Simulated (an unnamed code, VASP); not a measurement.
**Zr23Si7O60 (undercooled, nearly rigid 77ZrO2-23SiO2 (mol %) at 1800 K) in two plane-wave programs**

One calculation is typed for both programs; each brings its own data sets. How far apart do they land? Of the first pair: The structure shown is the start of the unnamed-code relaxation below; VASP solves that cell, so the two are compared at the walk's first step.

Method: plane waves, with VASP 6.6.1 beside it; PBE, in the unnamed code.

## Step 1: The structure

The cell holds 90 atoms: 23 Zr, 7 Si and 60 O. Cell: a = 10.911 Å, b = 11.100 Å, c = 10.606 Å, α = 90.1°, β = 86.2°, γ = 88.7°. As first built, before any earlier steps moved the atoms or strained the cell (in the runner's words): 90 atoms (23 Zr, 7 Si, 60 O) placed at random at 4.39 g/cm^3, melted at 4000 K for 10 ps at fixed volume with the Morse and Coulomb pair potential with partial charges (Pedone, Malavasi, Menziani, Cormack and Segre, J. Phys. Chem. B 110, 11780 (2006)). Snapshot at the end of a hold of 10 ps at 1800 K and fixed volume.

## Step 2: unnamed code: relaxation, PBE

The unnamed code runs on its default PAW (the set named soft_2) files.

The two programs are compared at the cell with which this relaxation starts, whose forces are those of its first step.

Contents of input.yaml:

```yaml
crystal:
  lattice:
    - [10.90418, 0.12483, 0.35596]
    - [0.12483, 11.09942, -0.01081]
    - [0.35596, -0.01081, 10.5998]
  atoms:
    - { symbol: Zr, position: [0.17958, 0.82989, 0.32149] }
    - { symbol: Zr, position: [0.00046, 0.33267, 0.41719] }
    - { symbol: Zr, position: [0.29569, 0.66677, 0.63173] }
    - { symbol: Zr, position: [0.47314, 0.81554, 0.41223] }
    - { symbol: Zr, position: [0.14107, 0.11332, 0.19554] }
    - { symbol: Zr, position: [0.70351, 0.72378, 0.63911] }
    - { symbol: Zr, position: [0.46539, 0.73677, 0.84971] }
    - { symbol: Zr, position: [0.01586, 0.47715, 0.72545] }
    - { symbol: Zr, position: [0.98535, 0.80892, 0.71774] }
    - { symbol: Zr, position: [0.95947, 0.88117, 0.06031] }
    - { symbol: Zr, position: [0.68495, 0.95303, 0.87765] }
    - { symbol: Zr, position: [0.3962, 0.56415, 0.17492] }
    - { symbol: Zr, position: [0.44397, 0.00367, 0.11731] }
    - { symbol: Zr, position: [0.43534, 0.11896, 0.60048] }
    - { symbol: Zr, position: [0.80621, 0.18966, 0.66068] }
    - { symbol: Zr, position: [0.23171, 0.00273, 0.83743] }
    - { symbol: Zr, position: [0.8537, 0.71227, 0.37051] }
    - { symbol: Zr, position: [0.52105, 0.24026, 0.84798] }
    - { symbol: Zr, position: [0.08558, 0.57411, 0.15621] }
    - { symbol: Zr, position: [0.63026, 0.74917, 0.12716] }
    - { symbol: Zr, position: [0.01872, 0.26881, 0.9466] }
    - { symbol: Zr, position: [0.81555, 0.46482, 0.137] }
    - { symbol: Zr, position: [0.7159, 0.98741, 0.37895] }
    - { symbol: Si, position: [0.42516, 0.387, 0.55174] }
    - { symbol: Si, position: [0.28873, 0.46167, 0.89842] }
    - { symbol: Si, position: [0.1139, 0.06223, 0.54089] }
    - { symbol: Si, position: [0.70909, 0.50318, 0.83502] }
    - { symbol: Si, position: [0.70746, 0.43661, 0.4476] }
    - { symbol: Si, position: [0.3324, 0.27569, 0.30948] }
    - { symbol: Si, position: [0.85759, 0.16455, 0.17082] }
    - { symbol: O, position: [0.80532, 0.81423, 0.78271] }
    - { symbol: O, position: [0.01694, 0.18142, 0.55078] }
    - { symbol: O, position: [0.057, 0.447, 0.54588] }
    - { symbol: O, position: [0.83772, 0.28132, 0.07418] }
    - { symbol: O, position: [0.60926, 0.16463, 0.67459] }
    - { symbol: O, position: [0.93259, 0.31617, 0.77617] }
    - { symbol: O, position: [0.35258, 0.88487, 0.25478] }
    - { symbol: O, position: [0.52208, 0.86536, 0.99045] }
    - { symbol: O, position: [0.47989, 0.71282, 0.58973] }
    - { symbol: O, position: [0.96196, 0.47094, 0.28188] }
    - { symbol: O, position: [0.41094, 0.30509, 0.68162] }
    - { symbol: O, position: [0.35304, 0.14707, 0.22872] }
    - { symbol: O, position: [0.67474, 0.80793, 0.45753] }
    - { symbol: O, position: [0.39683, 0.26564, 0.45164] }
    - { symbol: O, position: [0.05113, 0.8911, 0.88426] }
    - { symbol: O, position: [0.01171, 0.70618, 0.06398] }
    - { symbol: O, position: [0.31005, 0.81735, 0.78294] }
    - { symbol: O, position: [0.85385, 0.88188, 0.28482] }
    - { symbol: O, position: [0.10184, 0.65658, 0.70518] }
    - { symbol: O, position: [0.58555, 0.85606, 0.74792] }
    - { symbol: O, position: [0.49481, 0.64519, 0.02815] }
    - { symbol: O, position: [0.1618, 0.40951, 0.83689] }
    - { symbol: O, position: [0.71687, 0.52432, 0.98937] }
    - { symbol: O, position: [0.95216, 0.08156, 0.06934] }
    - { symbol: O, position: [0.25018, 0.52303, 0.04212] }
    - { symbol: O, position: [0.8039, 0.07978, 0.81252] }
    - { symbol: O, position: [0.5649, 0.10488, 0.98053] }
    - { symbol: O, position: [0.58503, 0.90093, 0.23619] }
    - { symbol: O, position: [0.32849, 0.50123, 0.54178] }
    - { symbol: O, position: [0.74596, 0.57659, 0.48395] }
    - { symbol: O, position: [0.39801, 0.36096, 0.93092] }
    - { symbol: O, position: [0.83591, 0.55171, 0.75142] }
    - { symbol: O, position: [0.03715, 0.70329, 0.32507] }
    - { symbol: O, position: [0.14606, 0.25057, 0.07793] }
    - { symbol: O, position: [0.39533, 0.39346, 0.24225] }
    - { symbol: O, position: [0.10296, 0.92493, 0.17394] }
    - { symbol: O, position: [0.17989, 0.28064, 0.33622] }
    - { symbol: O, position: [0.24696, 0.6557, 0.23815] }
    - { symbol: O, position: [0.79376, 0.0627, 0.52277] }
    - { symbol: O, position: [0.51065, 0.67054, 0.28042] }
    - { symbol: O, position: [0.27935, 0.7867, 0.48174] }
    - { symbol: O, position: [0.145, 0.02, 0.38981] }
    - { symbol: O, position: [0.34675, 0.57581, 0.80868] }
    - { symbol: O, position: [0.8106, 0.33782, 0.50721] }
    - { symbol: O, position: [0.72909, 0.11416, 0.23526] }
    - { symbol: O, position: [0.76644, 0.86643, 0.02882] }
    - { symbol: O, position: [0.96019, 0.19047, 0.27973] }
    - { symbol: O, position: [0.77158, 0.64937, 0.20328] }
    - { symbol: O, position: [0.66826, 0.36146, 0.80852] }
    - { symbol: O, position: [0.70708, 0.41032, 0.29396] }
    - { symbol: O, position: [0.05442, 0.94378, 0.6162] }
    - { symbol: O, position: [0.88768, 0.74893, 0.5598] }
    - { symbol: O, position: [0.56955, 0.41889, 0.51892] }
    - { symbol: O, position: [0.51394, 0.99703, 0.4684] }
    - { symbol: O, position: [0.28554, 0.0154, 0.02362] }
    - { symbol: O, position: [0.98625, 0.46274, 0.02892] }
    - { symbol: O, position: [0.2484, 0.07397, 0.60932] }
    - { symbol: O, position: [0.60952, 0.60794, 0.77964] }
    - { symbol: O, position: [0.40264, 0.08624, 0.79089] }
    - { symbol: O, position: [0.11301, 0.13715, 0.84569] }
kpoints:
  mp_grid: { grid: [1, 1, 1] }
hamiltonian:
  xc: pbe
scf:
  occupations: { method: gaussian, width: 0.025 }
output:
  forces: true
  eigenvalues: true
  stress: true
relax:
  f_tol: 0.05
  max_steps: 70
```

The run is started by

```
dft run input.yaml --threads 4 --pin off --max-ram 8192MiB --backend cpu --events-out ev --progress --plain --runs-dir out
```

Numbers of over 12 decimals in the logs are rounded to 6 here.

The log of the run:

```text
Warning: output.stress: scf.convergence.dr2_threshold = 1e-7 eV (the SCF's general default) is looser than the 9e-9 eV advised for a printed stress (1e-10 eV for each atom of the cell: 90). What an SCF threshold leaves in a stress goes as its square root, and in the free energy as the threshold itself, and one threshold admits the most on a small cell: [figures from the program's tests cut] Every solve of this run an [...]
Engine: dft, x86_64-unknown-linux-gnu
Pseudopotentials: kind: paw
Pseudopotential: Zr, paw, valence charge 12, recommended cutoff 420 eV (normal), Zr.paw
Pseudopotential: Si, paw, valence charge 4, recommended cutoff 420 eV (normal), Si.paw
Pseudopotential: O, paw, valence charge 6, recommended cutoff 420 eV (normal), O.paw
Functional definition: PBE
  parameter kappa = 0.804
  parameter beta = 0.066725
  exchange = pbe_x(kappa = kappa, mu = beta*pi^2/3)
  correlation = pbe_c(beta = beta)
Crystal: 90 atoms, lattice volume = 1281.321 Å³
Basis set: ecut = 420 eV, 25043 PW (Γ), exchange–correlation on 150×150×144 points (8 copies of the dense FFT grid, shifted against one another)
Bands: 422, of which v1, the nominal top of the filled ones, is band 332 counted from 1 (331 counted from 0)
Symmetry: 1 space group operations
Space group: P1 (ITA 1), of the structure as read, at distance tolerance 1.1e-4 Å
k-points: 1
Non-local potential: Zr, projectors of the file, l = 0: 3, l = 1: 2, l = 2: 2, l = 3: 2
Non-local potential: Si, projectors of the file, l = 0: 2, l = 1: 2, l = 2: 2
Non-local potential: O, projectors of the file, l = 0: 2, l = 1: 2, l = 2: 1
PAW form: soft (Blöchl's): semilocal exchange-correlation on the pseudo side does not see the compensation charge
PAW one-centre angular grid: Zr, 590 points (default); XC on 64 Gauss nodes
PAW one-centre angular grid: Si, 110 points (default); XC on 64 Gauss nodes
PAW one-centre angular grid: O, 110 points (default); XC on 64 Gauss nodes
Initial density: superposition of atomic densities (neutral atoms: chi_scale 0, normalization atom), corrected by the library's trained network
Initial wavefunctions: pseudopotential atomic-orbital guess
Functional: x = pbe(κ = 0.804, μ = 0.219515), c = pbe(β = 0.066725)
SCF iter   1: F=—  HF=-134856.083506 eV  |F-HF|=—  |Δ(HF+E_count)|=         —  Δρ=3.33e-3  dr2=1.09e-1  ethr=1.77e-3  ⟨swp⟩=6.0  Hψ=1543  notcnv=0  defer=52
preconditioner: auto → Resta (q_TF=auto, 2.445 Å⁻¹)  ε∞=3.7  [insulator: Δε(μ)=3.414 eV  Ē_g=15.584 eV  σ=0.025 eV  W_gap=1.00  n_scr=314 (ndim 8)  ℏωp=25.8 eV  f_vac=0.101  D(μ)=0.00/eV (n_scr^D=0)  ε∞_Penn≈3.7]
SCF iter   2: F=—  HF=-134856.074267 eV  |F-HF|=—  |Δ(HF+E_count)|=   9.24e-3  Δρ=1.77e-3  dr2=2.39e-2  ethr=1.65e-5  ⟨swp⟩=2.0  Hψ=825  notcnv=0  defer=83
SCF iter   3: F=—  HF=-134856.076850 eV  |F-HF|=—  |Δ(HF+E_count)|=   2.58e-3  Δρ=8.27e-4  dr2=7.61e-3  ethr=3.60e-6  ⟨swp⟩=2.0  Hψ=535  notcnv=0  defer=83
SCF iter   4: F=—  HF=-134856.078174 eV  |F-HF|=—  |Δ(HF+E_count)|=   1.32e-3  Δρ=2.27e-4  dr2=7.62e-4  ethr=1.15e-6  ⟨swp⟩=2.0  Hψ=535  notcnv=0  defer=83
SCF iter   5: F=—  HF=-134856.078342 eV  |F-HF|=—  |Δ(HF+E_count)|=   1.69e-4  Δρ=1.37e-4  dr2=2.35e-4  ethr=1.15e-7  ⟨swp⟩=2.0  Hψ=614  notcnv=0  defer=83
SCF iter   6: F=-134856.078379 eV  HF=-134856.078372 eV  |F-HF|=7.76e-6  |Δ(HF+E_count)|=   2.94e-5  Δρ=5.09e-5  dr2=3.67e-5  ethr=9.41e-9  ⟨swp⟩=13.0  Hψ=2076  notcnv=0
SCF 1 converged in 6 iterations: F = -134856.078379 eV  dr2 = 3.67e-5
  greatest PAW one-centre occupation: 0.995 electrons in one spin orbital (limit 2), on the Zr atom at site 11 (counted from 0), in its partial waves of l = 0
relax step   1: F+E_penalty+E_count = -134856.07837938 eV  Δ(F+E_penalty+E_count) = +0.000e0 eV  max|allowed force component| = 8.770e-1 eV/Å  Δτ_max = 0.0000 Å  (6 SCF iters, dr2 threshold 6.25e-5 eV, accepted)
Initial density: handed on by an earlier stage of this run
Initial wavefunctions: those handed on with the density
iter 1 solved again at ethr=8.30e-5 eV; its pass at ethr=3.10e-3 eV (dr2=5.51e-1 eV) is discarded
[...]
--- Relaxed structure (9 steps of the walk, 9 accepted, 0 SCFs on fresh bases) ---
  F+E_penalty+E_count = -134857.25425749 eV   max|allowed force component| = 2.412e-2 eV/Å
  atoms:
    - { symbol: Zr, position: [0.185464, 0.830788, 0.317739] }
    - { symbol: Zr, position: [-0.000697801, 0.334865, 0.420955] }
    - { symbol: Zr, position: [0.301966, 0.670488, 0.633173] }
    - { symbol: Zr, position: [0.474063, 0.815002, 0.413668] }
    - { symbol: Zr, position: [0.118678, 0.112019, 0.209233] }
    - { symbol: Zr, position: [0.703662, 0.724457, 0.640017] }
    - { symbol: Zr, position: [0.468313, 0.735858, 0.856387] }
    - { symbol: Zr, position: [0.013977, 0.479806, 0.727530] }
    - { symbol: Zr, position: [0.985632, 0.808100, 0.713491] }
    - { symbol: Zr, position: [0.965294, 0.880539, 0.055814] }
    - { symbol: Zr, position: [0.687028, 0.946806, 0.880373] }
    - { symbol: Zr, position: [0.395476, 0.566384, 0.177072] }
    - { symbol: Zr, position: [0.435692, 0.00557971, 0.108519] }
    - { symbol: Zr, position: [0.429915, 0.123156, 0.590544] }
    - { symbol: Zr, position: [0.794257, 0.178619, 0.647057] }
    - { symbol: Zr, position: [0.233294, 0.00591562, 0.826168] }
    - { symbol: Zr, position: [0.855966, 0.712143, 0.372216] }
    - { symbol: Zr, position: [0.517631, 0.241851, 0.837847] }
    - { symbol: Zr, position: [0.088566, 0.577856, 0.161769] }
    - { symbol: Zr, position: [0.631009, 0.750398, 0.132875] }
    - { symbol: Zr, position: [0.033141, 0.282431, 0.947914] }
    - { symbol: Zr, position: [0.821594, 0.466752, 0.138389] }
    - { symbol: Zr, position: [0.711870, 0.981322, 0.371184] }
    - { symbol: Si, position: [0.427409, 0.388905, 0.543831] }
    - { symbol: Si, position: [0.290316, 0.466964, 0.899974] }
    - { symbol: Si, position: [0.109309, 0.061611, 0.540816] }
    - { symbol: Si, position: [0.708854, 0.502201, 0.837321] }
    - { symbol: Si, position: [0.710429, 0.437782, 0.446824] }
    - { symbol: Si, position: [0.324956, 0.274109, 0.305035] }
    - { symbol: Si, position: [0.856152, 0.166751, 0.175252] }
    - { symbol: O, position: [0.807360, 0.815398, 0.777605] }
    - { symbol: O, position: [0.011837, 0.177264, 0.547861] }
    - { symbol: O, position: [0.054276, 0.440949, 0.552575] }
    - { symbol: O, position: [0.851044, 0.282147, 0.078779] }
    - { symbol: O, position: [0.604914, 0.170837, 0.663186] }
    - { symbol: O, position: [0.943050, 0.323430, 0.788809] }
    - { symbol: O, position: [0.354428, 0.888050, 0.253445] }
    - { symbol: O, position: [0.530233, 0.862219, 0.995978] }
    - { symbol: O, position: [0.480567, 0.714324, 0.587282] }
    - { symbol: O, position: [0.969583, 0.473452, 0.287792] }
    - { symbol: O, position: [0.414553, 0.305952, 0.670191] }
    - { symbol: O, position: [0.350627, 0.148210, 0.224481] }
    - { symbol: O, position: [0.673731, 0.807442, 0.462350] }
    - { symbol: O, position: [0.392461, 0.270624, 0.444808] }
    - { symbol: O, position: [0.047049, 0.888071, 0.881939] }
    - { symbol: O, position: [0.013731, 0.708425, 0.073458] }
    - { symbol: O, position: [0.318445, 0.814638, 0.780966] }
    - { symbol: O, position: [0.850002, 0.878466, 0.291385] }
    - { symbol: O, position: [0.101723, 0.659316, 0.702000] }
    - { symbol: O, position: [0.587535, 0.849391, 0.755609] }
    - { symbol: O, position: [0.497552, 0.644259, 0.033501] }
    - { symbol: O, position: [0.160723, 0.417589, 0.844878] }
    - { symbol: O, position: [0.725876, 0.516614, 0.989050] }
    - { symbol: O, position: [0.948895, 0.072204, 0.091616] }
[...]
- { symbol: O, position: [0.569890, 0.417498, 0.505350] }
    - { symbol: O, position: [0.508998, 0.994945, 0.469614] }
    - { symbol: O, position: [0.299014, 0.000201434, 0.00214377] }
    - { symbol: O, position: [0.993555, 0.465662, 0.041088] }
    - { symbol: O, position: [0.243934, 0.078759, 0.602598] }
    - { symbol: O, position: [0.613726, 0.610986, 0.785644] }
    - { symbol: O, position: [0.398178, 0.090945, 0.776518] }
    - { symbol: O, position: [0.119516, 0.138504, 0.857201] }
```

The job ended after 91 s (4 threads of Intel Xeon Platinum 8488C (Sapphire Rapids), shared host; peak memory 1.8 GiB).

Reading the cycles: dr2 is the Hartree energy of the density residual (eV), the measure of convergence; HF is the Harris–Foulkes estimate of the energy, which meets the free energy F at convergence.

(Continued in part 2 of 2.)

[Lines on the potential files, build, host, timing and source positions are cut from VASP's logs without a mark.]

[Logs are printed without paths, hosts, clocks, repeated set-up lines and the standing remarks that a program may print on its own settings, such as how far it seeks lower states.]

[Hosts, paths, dates, database ids (printed as entryN), source tags and the programs' standing remarks are cut or masked in the printed files.]

[VASP runs that did not converge can be left out without a line of their own.]
